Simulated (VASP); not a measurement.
# SnO, relaxation of the cell: which settings are enough?

SnO, Pmn2_1 (no. 31), 4 atoms in the cell. PBE with D4; PAW potentials Sn_d, O (PBE set). VASP 6.6.1. The cell is changed on purpose: volume scaled by 1.1.

Wanted: cell volume within 0.2 %; lattice lengths within 0.1 %; shortest distances from each atom, periodic images included within 0.005 Å.

What the run is for: cell; Accuracy asked: standard.

The series start from Plane-wave cutoff (eV): 600; k-point mesh: 5 × 3 × 4; Relaxation passes: 2; Ionic threshold (EDIFFG): -0.005; Electronic threshold (eV): 1e-6; Precision mode (PREC): Accurate; Relaxation algorithm: IBRION=2 POTIM=0.5. Each series keeps the choices made before it, and each single choice may use up half of a tolerance. Times cover all steps of a run.

## Plane-wave cutoff (eV)

| Plane-wave cutoff (eV) | Cell volume (Å³) | Lattice lengths, largest deviation against the largest value | Shortest distances from each atom, periodic images included, largest deviation (Å) | Time (s) |
|---|---|---|---|---|
| 400 | 68.53 | 2.6 % | 0.1509 | 143 |
| 460 | 72.27 | 0.95 % | 0.0550 | 195 |
| 520 | 73.23 | 0.52 % | 0.0281 | 206 |
| 600 | 73.33 | 0.31 % | 0.0183 | 225 |
| 700 | 73.14 | 0.49 % | 0.0278 | 458 |
| 840 (reference) | 73.83 | 0 % | 0.0000 | 480 |

Chosen: 840; the next looser run is off by more than half of the tolerance, so convergence isn't shown beyond this value.

## k-point mesh

| k-point mesh | Cell volume (Å³) | Lattice lengths, largest deviation against the largest value | Shortest distances from each atom, periodic images included, largest deviation (Å) | Time (s) |
|---|---|---|---|---|
| 3 × 2 × 2 | 75.01 | 0.61 % | 0.0398 | 312 |
| 4 × 2 × 3 | 74.52 | 1.8 % | 0.0946 | 336 |
| 4 × 3 × 4 | 73.46 | 0.24 % | 0.0196 | 522 |
| 5 × 3 × 4 | 73.83 | 0.34 % | 0.0114 | 480 |
| 7 × 4 × 5 | 73.84 | 0.096 % | 0.0046 | 590 |
| 8 × 5 × 7 (reference) | 73.99 | 0 % | 0.0000 | 963 |

Chosen: 8 × 5 × 7; the next looser run is off by more than half of the tolerance, so convergence isn't shown beyond this value.

## Relaxation passes

| Relaxation passes | Cell volume (Å³) | Lattice lengths, largest deviation against the largest value | Shortest distances from each atom, periodic images included, largest deviation (Å) | Time (s) |
|---|---|---|---|---|
| 1 | 74.02 | 0.025 % | 0.0004 | 954 |
| 2 | 73.99 | 0.0089 % | 0.0002 | 963 |
| 3 (reference) | 73.98 | 0 % | 0.0000 | 1394 |

Chosen: 1, the loosest value from which every tighter one stays within half of the tolerance.

## Ionic threshold (EDIFFG)

| Ionic threshold (EDIFFG) | Cell volume (Å³) | Lattice lengths, largest deviation against the largest value | Shortest distances from each atom, periodic images included, largest deviation (Å) | Time (s) |
|---|---|---|---|---|
| -0.05 | 74.61 | 2.3 % | 0.1133 | 556 |
| -0.02 | 74.44 | 0.38 % | 0.0099 | 862 |
| -0.01 | 74.08 | 0.22 % | 0.0058 | 1137 |
| -0.005 | 74.02 | 0.15 % | 0.0054 | 954 |
| -0.002 (reference) | 74.01 | 0 % | 0.0000 | 1373 |

Chosen: -0.002; the next looser run is off by more than half of the tolerance, so convergence isn't shown beyond this value.

## Electronic threshold (eV)

| Electronic threshold (eV) | Cell volume (Å³) | Lattice lengths, largest deviation against the largest value | Shortest distances from each atom, periodic images included, largest deviation (Å) | Time (s) |
|---|---|---|---|---|
| 0.0001 | no result | no result | no result | 1113 |
| 1e-5 | 73.98 | 0.037 % | 0.0025 | 1223 |
| 1e-6 | 74.01 | 0.083 % | 0.0032 | 1373 |
| 1e-7 (reference) | 74.01 | 0 % | 0.0000 | 1040 |

Chosen: 1e-7; the next looser run is off by more than half of the tolerance, so convergence isn't shown beyond this value.

## All choices together

| Input | Cell volume (Å³) | Lattice lengths, largest deviation against the largest value | Shortest distances from each atom, periodic images included, largest deviation (Å) | Time (s) |
|---|---|---|---|---|
| the program's defaults (naive) | 69.38 | 3.9 % | 0.0472 | 38 |
| chosen settings | 74.01 | 0.029 % | 0.0005 | 1040 |
| reference settings throughout | 73.96 | 0 % | 0.0000 | 1700 |

The chosen settings stay within the tolerance of the reference run, but the reference itself isn't shown to be converged in: Plane-wave cutoff (eV), k-point mesh, Ionic threshold (EDIFFG), Electronic threshold (eV).

Values of the reference run: Lattice lengths: 3.352, 5.725, 3.854 Å.

## The input

INCAR.step1:
```
SYSTEM = SnO
GGA = PE
IVDW = 13
ISMEAR = 0
SIGMA = 0.03
LWAVE = .FALSE.
LCHARG = .FALSE.
NSW = 80
PREC = Accurate
LASPH = .TRUE.
LREAL = .FALSE.
ALGO = Normal
EDIFF = 1E-7
NELM = 120
GGA_COMPAT = .FALSE.
IBRION = 2
ISIF = 3
EDIFFG = -0.002
NELMIN = 4
ENCUT = 840
EFERMI = MIDGAP
KPAR = 4
POTIM = 0.5
```

INCAR.step2, as INCAR.step1 but for:
```
- NSW = 80
- IBRION = 2
- ISIF = 3
- EDIFFG = -0.002
- NELMIN = 4
- POTIM = 0.5
+ ISIF = 2
```

KPOINTS:
```
Automatic mesh
0
Gamma
  8 5 7
  0 0 0
```

POSCAR.step1:
```
SnO
1.0
    3.4633049488      0.0000000000      0.0000000000
    0.0000000000      5.8572647322      0.0000000000
    0.0000000000      0.0000000000      4.3582556791
Sn O
2 2
Direct
    0.5000000000      0.7680910000      0.0131440000
    0.0000000000      0.2319090000      0.5131440000
    0.5000000000      0.1087500000      0.2368570000
    0.0000000000      0.8912500000      0.7368570000
```

Commands (each step's output is kept before the next begins):
```
cat potpaw_PBE.64/Sn_d/POTCAR potpaw_PBE.64/O/POTCAR > POTCAR
cp INCAR.step1 INCAR
cp POSCAR.step1 POSCAR
mpirun -np 4 vasp_std > vasp.out
cp CONTCAR POSCAR
cp INCAR.step2 INCAR
mpirun -np 4 vasp_std > vasp.out
```

The chosen input took VASP 6.6.1 1040 s on 4 cores (Intel Xeon 6975P-C (Granite Rapids)), a shared host.

## An input that fails: IBRION = 1 with the long step POTIM = 3.0

VASP's message: Orbital orthonormalization failed in the inversion of matrix LAPACK: Routine ZPOTRF failed! kpoint: 1 spin: 1 Possible solutions for this issue are: - Please check whether the atoms are too close to each other. - Decreasing POTIM might help during relaxations or MDs. - Deleting CHGCAR or WAVECAR if incompatible with the structure. - Try calculating without symmetrizing (ISYM = 0 or ISYM = -1). ….

Changes against the starting input:
```
(all steps)
- NSW = 80
- NELM = 120
- IBRION = 2
- POTIM = 0.5
+ NSW = 30
+ NELM = 89
+ IBRION = 1
+ POTIM = 3.0
```
